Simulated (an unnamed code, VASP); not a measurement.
# Cross-check of ScCl3 between VASP and the unnamed code, part 2 of 2

Wanted: the spread between two codes on one cell, functional and k mesh. The cell is taken from a series of runs on this material, whose earlier steps may have relaxed, scaled, displaced or heated it; both programs get it as it stands.

VASP 6.6.1 and the unnamed code.

So far: Starting point; VASP: relaxation of cell and atoms, PBE.

### Step 3. The unnamed code: relaxation of cell and atoms, PBE

Level of this step: the unnamed code beside VASP: Kohn-Sham DFT, plane waves, PBE (unnamed code).

The unnamed code runs on its default PAW (the set named soft_2) files.

The same cell, functional and mesh now go to the unnamed code, which takes its cutoff from its data sets.

Contents of input.yaml:

```yaml
crystal:
  lattice:
    - [3.192, 1.8429020593, 5.9266666667]
    - [-3.192, 1.8429020593, 5.9266666667]
    - [0.0, -3.6858041185, 5.9266666667]
  atoms:
    - { symbol: Sc, position: [0.3333, 0.3333, 0.3333] }
    - { symbol: Sc, position: [0.6667, 0.6667, 0.6667] }
    - { symbol: Cl, position: [0.7487, 0.4153, 0.082] }
    - { symbol: Cl, position: [0.082, 0.7487, 0.4153] }
    - { symbol: Cl, position: [0.4153, 0.082, 0.7487] }
    - { symbol: Cl, position: [0.2513, 0.5847, 0.918] }
    - { symbol: Cl, position: [0.918, 0.2513, 0.5847] }
    - { symbol: Cl, position: [0.5847, 0.918, 0.2513] }
kpoints:
  mp_grid: { grid: [3, 3, 3] }
scf:
  occupations: { method: fixed }
hamiltonian:
  xc: pbe
relax:
  f_tol: 0.015
  max_steps: 80
  cell: {}
output:
  forces: true
```

Started as:

```
> dft run input.yaml --threads 4 --pin off --max-ram 8192MiB --backend cpu --events-out ev --progress --plain --runs-dir out
```

Numbers of over 12 decimals in the logs are rounded to 6 here.

The program printed:

```text
Engine: dft, aarch64-unknown-linux-gnu
Pseudopotentials: kind: paw
Pseudopotential: Sc, paw, valence charge 11, recommended cutoff 420 eV (normal), Sc.paw
Pseudopotential: Cl, paw, valence charge 7, recommended cutoff 420 eV (normal), Cl.paw
Functional definition: PBE
  parameter kappa = 0.804
  parameter beta = 0.066725
  exchange = pbe_x(kappa = kappa, mu = beta*pi^2/3)
  correlation = pbe_c(beta = beta)
Crystal: 8 atoms, lattice volume = 209.183 Å³
Basis set: ecut = 420 eV, 4129 PW (Γ), exchange–correlation on 96×96×96 points (8 copies of the dense FFT grid, shifted against one another)
Bands: 40, of which v1, the nominal top of the filled ones, is band 32 counted from 1 (31 counted from 0)
Symmetry: 6 space group operations
Space group: R-3 (ITA 148), of the structure as read, at distance tolerance 5.9e-5 Å
k-points: 6 of 27
Non-local potential: Sc, projectors of the file, l = 0: 3, l = 1: 2, l = 2: 3, l = 3: 1
Non-local potential: Cl, projectors of the file, l = 0: 2, l = 1: 2, l = 2: 2
PAW form: soft (Blöchl's): semilocal exchange-correlation on the pseudo side does not see the compensation charge
PAW one-centre angular grid: Sc, 590 points (default); XC on 64 Gauss nodes
PAW one-centre angular grid: Cl, 110 points (default); XC on 64 Gauss nodes
Initial density: superposition of atomic densities (neutral atoms: chi_scale 0, normalization atom), corrected by the library's trained network
Initial wavefunctions: pseudopotential atomic-orbital guess
Functional: x = pbe(κ = 0.804, μ = 0.219515), c = pbe(β = 0.066725)
SCF iter   1: F=—  HF=-10765.188095 eV  |F-HF|=—  |Δ(HF+E_count)|=         —  Δρ=6.34e-4  dr2=7.05e-4  ethr=1.77e-3  ⟨swp⟩=4.0  Hψ=861  notcnv=0  defer=21
preconditioner: auto → Resta (q_TF=auto, 2.240 Å⁻¹)  ε∞=5.7  [insulator: Δε(μ)=3.186 eV  Ē_g=8.209 eV  n_scr=46 (ndim 8)  ℏωp=17.8 eV  f_vac=0.048  ε∞_Penn≈5.7]
SCF iter   2: F=—  HF=-10765.187816 eV  |F-HF|=—  |Δ(HF+E_count)|=   2.79e-4  Δρ=3.32e-4  dr2=1.35e-4  ethr=1.10e-6  ⟨swp⟩=2.2  Hψ=524  notcnv=0  defer=36
SCF iter   3: F=—  HF=-10765.188018 eV  |F-HF|=—  |Δ(HF+E_count)|=   2.02e-4  Δρ=1.01e-4  dr2=1.92e-5  ethr=2.10e-7  ⟨swp⟩=2.0  Hψ=359  notcnv=0  defer=24
automatic band count: iteration 3 solves 38 bands in place of 40: the levels show a gap, and the empty bands left out lie too high to hold charge; the band table lists the bands solved (type scf.n_extra_bands for more)
SCF iter   4: F=—  HF=-10765.188105 eV  |F-HF|=—  |Δ(HF+E_count)|=   8.65e-5  Δρ=2.25e-5  dr2=9.48e-7  ethr=3.00e-8  ⟨swp⟩=2.0  Hψ=372  notcnv=0
SCF iter   5: F=—  HF=-10765.188106 eV  |F-HF|=—  |Δ(HF+E_count)|=   1.42e-6  Δρ=6.59e-6  dr2=1.94e-7  ethr=1.48e-9  ⟨swp⟩=2.0  Hψ=369  notcnv=0
SCF iter   6: F=-10765.188106 eV  HF=-10765.188106 eV  |F-HF|=1.62e-8  |Δ(HF+E_count)|=  5.82e-10  Δρ=2.15e-6  dr2=1.15e-8  ethr=1.56e-10  ⟨swp⟩=4.0  Hψ=743  notcnv=0
SCF 1 converged in 6 iterations: F = -10765.188106 eV  dr2 = 1.15e-8
  greatest PAW one-centre occupation: 0.998 electrons in one spin orbital (limit 2), on the Sc atom at site 1 (counted from 0), in its partial waves of l = 0
relax step   1: F+E_penalty+E_count = -10765.18810642 eV  Δ(F+E_penalty+E_count) = +0.000e0 eV  max|allowed force component| = 7.157e-1 eV/Å  Δτ_max = 0.0000 Å  P = -2.909 GPa  Ω = 209.183 Å³  (6 SCF iters, dr2 threshold 1.00e-7 eV, accepted)
[...]
relax step  10: F+E_penalty+E_count = -10765.72135515 eV  Δ(F+E_penalty+E_count) = -4.901e-4 eV  max|allowed force component| = 9.757e-4 eV/Å  Δτ_max = 0.0126 Å  P = +0.032 GPa  Ω = 245.129 Å³  energy of the carried Pulay correction = -9.716e-5 eV  (7 SCF iters, dr2 threshold 7.94e-9 eV, accepted)
[...]
relax step  11: F+E_penalty+E_count = -10765.72143885 eV  Δ(F+E_penalty+E_count) = -8.370e-5 eV  max|allowed force component| = 4.717e-3 eV/Å  Δτ_max = 0.0113 Å  P = +0.013 GPa  Ω = 247.502 Å³  energy of the carried Pulay correction = -2.025e-4 eV  (9 SCF iters, accepted)
[...]
relax step  12: F+E_penalty+E_count = -10765.72143693 eV  Δ(F+E_penalty+E_count) = +1.923e-6 eV  max|allowed force component| = 6.230e-4 eV/Å  Δτ_max = 0.0016 Å  P = +0.001 GPa  Ω = 247.940 Å³  energy of the carried Pulay correction = -2.227e-4 eV  (7 SCF iters, accepted)
[...]
relax step  13: F+E_penalty+E_count = -10765.72165767 eV  Δ(F+E_penalty+E_count) = -2.207e-4 eV  max|allowed force component| = 6.235e-4 eV/Å  Δτ_max = 0.0000 Å  P = -0.000 GPa  Ω = 247.940 Å³  stress off target by 3.39e-3 GPa  SCF on the basis re-selected at this cell (its energy is not comparable with the rows above)  (4 SCF iters)
basis re-selected at this cell: Δ(F+E_penalty+E_count) = -2.207e-4 eV, ΔP = -0.001 GPa vs the last step (what re-selecting the basis moved, of the pressure what is left beyond the Pulay correction that the steps carried, after the strain that the cell walked since its last selection, with what the two solves' SCF thresholds leave and, on support functions, any second-order correction that the steps lacked; it is no m [...]
SCF converged after 4 iterations
Free energy (F): -10765.721658 eV
Harris-Foulkes:  -10765.721658 eV  (|F-HF|=1.64e-10)
Internal energy: -10765.721658 eV  (E = F + TS)
E sigma→0 (E₀):  -10765.721658 eV
Fermi energy:    0.019634 eV
--- Per-component energies (eV) ---
  E_band       = -703.790685
  E_kinetic    = 1487.126553
  E_local      = -5135.307233  (includes V_loc(G=0)·N_el)
  E_nonlocal   = 328.277021
  E_hartree    = 1908.310106
  E_xc         = -853.000937
  E_vxc        = -992.311059  (∫ρ·V_xc dr)
  E_paw        = -5863.421588  (= ΣΔE_a)
  E_vpaw       = -208.196517  (= ΣTr[D̂ρ^β])
  E_aug_tail   = 0.000566  (compensation charges beyond the density's cutoff)
  E_ewald      = -2637.706146
  E_smearing   = -0.000000  (= −TS)
  E_closure    = 0.000000  (closes the sum)
  Σ components = -10765.721658   (vs F -10765.721658, Δ=0.00e0)
--- Forces (eV/Å), atoms counted from 1 ---
  atom   1  Sc     0.00000000    -0.00000000    -0.00062345
  atom   2  Sc     0.00000000     0.00000000     0.00062345
  atom   3  Cl     0.00001639     0.00013332    -0.00062182
  atom   4  Cl    -0.00012365    -0.00005247    -0.00062182
  atom   5  Cl     0.00010726    -0.00008085    -0.00062182
  atom   6  Cl    -0.00001639    -0.00013332     0.00062182
  atom   7  Cl     0.00012365     0.00005247     0.00062182
  atom   8  Cl    -0.00010726     0.00008085     0.00062182
  max |Σ_I F_I| component: 2.98e-19 eV/Å
--- Stress (GPa, compression-positive) ---
        0.001669      -0.000000       0.000000
        0.000000       0.001669      -0.000000
        0.000000      -0.000000      -0.003385
  P = ⅓ Tr σ = -0.0000 GPa (-0.000 kbar)
--- Relaxed structure (11 steps of the walk, 11 accepted, 2 SCFs on fresh bases) ---
  F+E_penalty+E_count = -10765.72165767 eV   max|allowed force component| = 6.235e-4 eV/Å   (the final SCF, on the basis selected at the relaxed cell)
  cell:  # Å, volume = 247.9397 Å³
    - [3.244536, 1.873234, 6.799082]
    - [-3.244536, 1.873234, 6.799082]
    - [8.970615209860138e-19, -3.746468, 6.799082]
  atoms:
    - { symbol: Sc, position: [0.333318, 0.333318, 0.333318] }
    - { symbol: Sc, position: [0.666682, 0.666682, 0.666682] }
    - { symbol: Cl, position: [0.701555, 0.438522, 0.070073] }
    - { symbol: Cl, position: [0.070073, 0.701555, 0.438522] }
    - { symbol: Cl, position: [0.438522, 0.070073, 0.701555] }
    - { symbol: Cl, position: [0.298445, 0.561478, 0.929927] }
    - { symbol: Cl, position: [0.929927, 0.298445, 0.561478] }
    - { symbol: Cl, position: [0.561478, 0.929927, 0.298445] }
```

The job ended after 14 s (4 threads of Arm Neoverse V1, shared host; peak memory 0.65 GiB).

### Step 4. Differences

Known differences besides the potentials themselves: fixed occupations in the unnamed code, narrow Gaussian smearing in VASP; the cutoff is 420 eV in the unnamed code and 600 eV in VASP; the unnamed code adds a Pulay correction to the stress that steers its cell, VASP none. Total energies have different zeros and are not compared.

Compared:

```
                                         quantity  unnamed   VASP  difference
                                      volume (Å³)  247.94  242.90     +2.07 %
edge a after relaxation, in the typed setting (Å)   7.763   7.639     +1.62 %
```

### Step 5. Summary of results

```json
{"difference in volume (relaxation of cell and atoms, PBE)": "2.1 %"}
```

The difference in volume is 2.1 % (relaxation of cell and atoms, PBE), beyond the 1.2 % picked in this series as the mark of a large difference, as far as the stopping tolerances let one tell. What causes the difference of the relaxation of cell and atoms, PBE pair stays open here. Such differences can come from data sets, numerical settings and the points named under the comparisons, not from the functional's error against experiment.

[Lines on the potential files, build, host, timing and source positions are cut from VASP's logs without a mark.]

[Logs are printed without paths, hosts, clocks, repeated set-up lines and the standing remarks that a program may print on its own settings, such as how far it seeks lower states.]

[Hosts, paths, dates, database ids (printed as entryN), source tags and the programs' standing remarks are cut or masked in the printed files.]

[VASP runs that did not converge can be left out without a line of their own.]
